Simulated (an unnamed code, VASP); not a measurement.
# SiO2: VASP beside the unnamed code

Wanted: the spread between two codes on one cell, functional and k mesh.

Program: the unnamed code. Level of theory: plane waves, with VASP 6.6.1 beside it; dielectric response at PBEsol and single point at HSE06. Results are calculated unless marked as measured.

## Step 1: Starting point

Symmetry: P4_2/mnm, No. 136, tetragonal system. Conventional cell: a = 4.180 Å, b = 4.180 Å, c = 2.668 Å, α = 90.00°, β = 90.00°, γ = 90.00°. Nearest to Si lie 6 O at 1.76 to 1.81 Å. Nearest to O lie 3 Si at 1.76 to 1.81 Å. Farther neighbours and most contacts between anions are not listed.

## Step 2: unnamed code: dielectric response, PBEsol

The unnamed code runs on its default PAW (the set named soft_2) files.

The response to a field tests empty states and converges slowly with the mesh.

Contents of input.yaml:

```yaml
crystal:
  lattice:
    - [4.1801, 0.0, 0.0]
    - [0.0, 4.1801, 0.0]
    - [0.0, 0.0, 2.6678]
  atoms:
    - { symbol: Si, position: [0.0, 0.0, 0.0] }
    - { symbol: Si, position: [0.5, 0.5, 0.5] }
    - { symbol: O, position: [0.3067, 0.3067, 0.0] }
    - { symbol: O, position: [0.1933, 0.8067, 0.5] }
    - { symbol: O, position: [0.6933, 0.6933, 0.0] }
    - { symbol: O, position: [0.8067, 0.1933, 0.5] }
hamiltonian:
  xc: pbesol
  pseudopotentials: { kind: paw }
kpoints:
  mp_grid: { grid: [6, 6, 8] }
scf:
  occupations: { method: fixed }
dielectric:
  method: response
```

On the command line:

```console
$ dft run input.yaml --threads 4 --pin off --max-ram 9216MiB --backend cpu --events-out ev --progress --plain --runs-dir out
```

Numbers of over 12 decimals in the logs are rounded to 6 here.

The program printed:

```text
Engine: dft, aarch64-unknown-linux-gnu
Pseudopotentials: kind: paw
Pseudopotential: Si, paw, valence charge 4, recommended cutoff 420 eV (normal), Si.paw
Pseudopotential: O, paw, valence charge 6, recommended cutoff 420 eV (normal), O.paw
Functional definition: PBEsol
  exchange = pbesol_x
  correlation = pbesol_c
Crystal: 6 atoms, lattice volume = 46.615 Å³
Basis set: ecut = 420 eV, 913 PW (Γ), exchange–correlation on 60×60×36 points (8 copies of the dense FFT grid, shifted against one another)
Bands: 22, of which v1, the nominal top of the filled ones, is band 16 counted from 1 (15 counted from 0)
Symmetry: 16 space group operations
k-points: 104 of 288 (irreducible under 2 space group operations, time reversal used)
Non-local potential: Si, projectors of the file, l = 0: 2, l = 1: 2, l = 2: 2
Non-local potential: O, projectors of the file, l = 0: 2, l = 1: 2, l = 2: 1
PAW form: soft (Blöchl's): semilocal exchange-correlation on the pseudo side does not see the compensation charge
PAW frozen core: Si, regenerated for the run's functional, and the local potential with it (the file was generated under x = pbe(κ = 0.804, μ = 0.219515), c = pbe(β = 0.066725))
PAW frozen core: O, regenerated for the run's functional, and the local potential with it (the file was generated under x = pbe(κ = 0.804, μ = 0.219515), c = pbe(β = 0.066725))
PAW one-centre angular grid: Si, 110 points (default); XC on 64 Gauss nodes
PAW one-centre angular grid: O, 110 points (default); XC on 64 Gauss nodes
Initial density: superposition of atomic densities (neutral atoms: chi_scale 0, normalization atom), corrected by the library's trained network
Initial wavefunctions: pseudopotential atomic-orbital guess
Functional: x = pbesol(κ = 0.804, μ = 0.123457), c = pbesol(β = 0.046)
SCF iter   1: F=—  HF=-3492.833091 eV  |F-HF|=—  |Δ(HF+E_count)|=         —  Δρ=1.43e-2  dr2=6.46e-2  ethr=1.77e-3  ⟨swp⟩=4.5  Hψ=10434  notcnv=0  defer=414
preconditioner: auto → none  [insulator: Δε(μ)=5.468 eV  Ē_g=18.617 eV  n_scr=10 (ndim 8)  ℏωp=30.8 eV  f_vac=0.000  ε∞_Penn≈3.7]
SCF iter   2: F=—  HF=-3492.813746 eV  |F-HF|=—  |Δ(HF+E_count)|=   1.93e-2  Δρ=4.21e-3  dr2=4.24e-3  ethr=2.02e-4  ⟨swp⟩=2.4  Hψ=4725  notcnv=0  defer=416
SCF iter   3: F=—  HF=-3492.812360 eV  |F-HF|=—  |Δ(HF+E_count)|=   1.39e-3  Δρ=1.17e-3  dr2=1.96e-4  ethr=1.33e-5  ⟨swp⟩=2.0  Hψ=3573  notcnv=0  defer=416
SCF iter   4: F=—  HF=-3492.812365 eV  |F-HF|=—  |Δ(HF+E_count)|=   5.19e-6  Δρ=8.97e-5  dr2=1.03e-6  ethr=6.13e-7  ⟨swp⟩=2.0  Hψ=3774  notcnv=0  defer=390
SCF iter   5: F=—  HF=-3492.812364 eV  |F-HF|=—  |Δ(HF+E_count)|=   1.19e-6  Δρ=1.17e-5  dr2=4.03e-8  ethr=3.22e-9  ⟨swp⟩=2.0  Hψ=3346  notcnv=0  defer=233
SCF iter   6: F=—  HF=-3492.812364 eV  |F-HF|=—  |Δ(HF+E_count)|=   5.40e-9  Δρ=1.74e-6  dr2=5.16e-10  ethr=1.26e-10  ⟨swp⟩=2.0  Hψ=3367  notcnv=0  defer=234
SCF iter   7: F=-3492.812364 eV  HF=-3492.812364 eV  |F-HF|=1.46e-11  |Δ(HF+E_count)|=  9.09e-13  Δρ=3.13e-7  dr2=1.24e-11  ethr=1.00e-12  ⟨swp⟩=8.9  Hψ=9920  notcnv=0
SCF 1 converged in 7 iterations: F = -3492.812364 eV  dr2 = 1.24e-11
  greatest PAW one-centre occupation: 0.859 electrons in one spin orbital (limit 2), on the O atom at site 5 (counted from 0), in its partial waves of l = 0
DFPT response loops at Γ: preconditioner auto → none (the input reference at scf.mixing.eps_inf says where Resta's filter doesn't serve); β = 0.50; Broyden in place of MSR1
── the response to a field inside a basis, on 6×6×8 k-points: an SCF that follows is theirs, and a resumed run solves both again ──
Bands: 17, of which v1, the nominal top of the filled ones, is band 16 counted from 1 (15 counted from 0)
k-points: 24 of 288
Initial density: handed on by an earlier stage of this run
Initial wavefunctions: pseudopotential atomic-orbital guess (no wavefunctions were taken with the density)
Eigensolver: Dense (24 Hₖ)
SCF iter   1: F=—  HF=-3492.817380 eV  |F-HF|=—  |Δ(HF+E_count)|=         —  Δρ=8.37e-4  dr2=4.97e-5  ethr=1.00e-1
preconditioner: auto → none  [insulator: Δε(μ)=6.138 eV  Ē_g=16.288 eV  n_scr=10 (ndim 8)  ℏωp=30.8 eV  f_vac=0.000  ε∞_Penn≈4.6]
SCF iter   2: F=—  HF=-3492.817382 eV  |F-HF|=—  |Δ(HF+E_count)|=   2.07e-6  Δρ=3.67e-4  dr2=1.28e-5  ethr=1.55e-7
SCF iter   3: F=—  HF=-3492.817387 eV  |F-HF|=—  |Δ(HF+E_count)|=   4.32e-6  Δρ=1.38e-4  dr2=2.51e-6  ethr=3.99e-8
SCF iter   4: F=-3492.817387 eV  HF=-3492.817387 eV  |F-HF|=8.65e-9  |Δ(HF+E_count)|=   2.85e-7  Δρ=1.12e-5  dr2=1.75e-8  ethr=7.83e-9
SCF 1 converged in 4 iterations: F = -3492.817387 eV  dr2 = 1.75e-8
  greatest PAW one-centre occupation: 0.860 electrons in one spin orbital (limit 2), on the O atom at site 5 (counted from 0), in its partial waves of l = 0
DFPT response loops at Γ: mixed as the last ones told, above
SCF converged after 7 iterations
Free energy (F): -3492.812364 eV
Harris-Foulkes:  -3492.812364 eV  (|F-HF|=1.46e-11)
Internal energy: -3492.812364 eV  (E = F + TS)
E sigma→0 (E₀):  -3492.812364 eV
Fermi energy:    10.482620 eV
--- Per-component energies (eV) ---
  E_band       = 62.793343
  E_kinetic    = 812.819107
  E_local      = -1215.693235  (includes V_loc(G=0)·N_el)
  E_nonlocal   = 238.219947
  E_hartree    = 428.796254
  E_xc         = -407.771301
  E_vxc        = -477.535584  (∫ρ·V_xc dr)
  E_paw        = -1611.250691  (= ΣΔE_a)
  E_vpaw       = -152.619509  (= ΣTr[D̂ρ^β])
  E_aug_tail   = 0.010100  (compensation charges beyond the density's cutoff)
  E_ewald      = -1738.146819
  E_core_change = 0.204273  (= ΣΔE_core)
  E_smearing   = -0.000000  (= −TS)
  E_closure    = 0.000000  (closes the sum)
  Σ components = -3492.812364   (vs F -3492.812364, Δ=0.00e0)
--- Band table (eV; the first three rows and the last of 104) ---
  k-point 0: bands = [... 12 lower, 7.9292, 9.6054, 9.6054, 10.4826, 16.0568, 17.0062, 18.8629, 18.8629, ... 2 higher]
  k-point 1: bands = [... 12 lower, 7.2169, 9.4510, 9.4510, 10.2921, 16.7955, 18.1153, 19.7574, 19.7574, ... 2 higher]
  k-point 2: bands = [... 12 lower, 6.0546, 8.9632, 8.9632, 9.6834, 17.9649, 20.2262, 20.4766, 21.6334, ... 2 higher]
  k-point 103: bands = [... 12 lower, 8.6845, 8.6845, 8.9231, 8.9231, 17.6400, 17.6400, 21.2841, 21.2841, ... 2 higher]
--- Dielectric response (ions clamped): 3 representative field directions + reference, inside a basis on a mesh of 288 k-points (Σ response iterations 15) ---
  ε∞ (high-frequency dielectric tensor):
        3.407621     0.000000     0.000000
        0.000000     3.407621     0.000000
        0.000000     0.000000     3.579979
  Born effective charges Z* (e; rows j = field, columns β = displacement):
    site 0:
         3.80929    0.37677    0.00000
         0.37677    3.80929    0.00000
         0.00000    0.00000    4.07637
    site 1:
         3.80929   -0.37677    0.00000
        -0.37677    3.80929    0.00000
         0.00000    0.00000    4.07637
    site 2:
        -1.90464   -0.58623    0.00000
        -0.58623   -1.90464    0.00000
         0.00000    0.00000   -2.03819
    site 3:
        -1.90464    0.58623    0.00000
         0.58623   -1.90464    0.00000
         0.00000    0.00000   -2.03819
    site 4:
        -1.90464   -0.58623    0.00000
        -0.58623   -1.90464    0.00000
         0.00000    0.00000   -2.03819
    site 5:
        -1.90464    0.58623    0.00000
         0.58623   -1.90464    0.00000
         0.00000    0.00000   -2.03819
  Z* charge neutrality: 3.033e-3 e pre-enforcement
  solved inside a basis spanned on kpoints, on 6×6×8 k-points, its susceptibility summed on 8×8×12: ε∞ is read to err by 8.8e-3, Z* by 1.5e-2 e (field_mesh: kpoints solves on kpoints); Z* is corrected for what the basis lacks
```

It took 19 s on 4 threads of Arm Neoverse V1, shared host; peak memory 0.66 GiB.

In the SCF lines HF is the Harris–Foulkes energy and dr2 the Hartree energy of the density residual, in eV; the loop may stop once dr2 is under the threshold and the program's other checks hold. Hψ counts applications of the Hamiltonian.

(Part 1 of 3 ends here.)

[Lines on the potential files, build, host, timing and source positions are cut from VASP's logs without a mark.]

[Logs are printed without paths, hosts, clocks, repeated set-up lines and the standing remarks that a program may print on its own settings, such as how far it seeks lower states.]

[Hosts, paths, dates, database ids (printed as entryN), source tags and the programs' standing remarks are cut or masked in the printed files.]
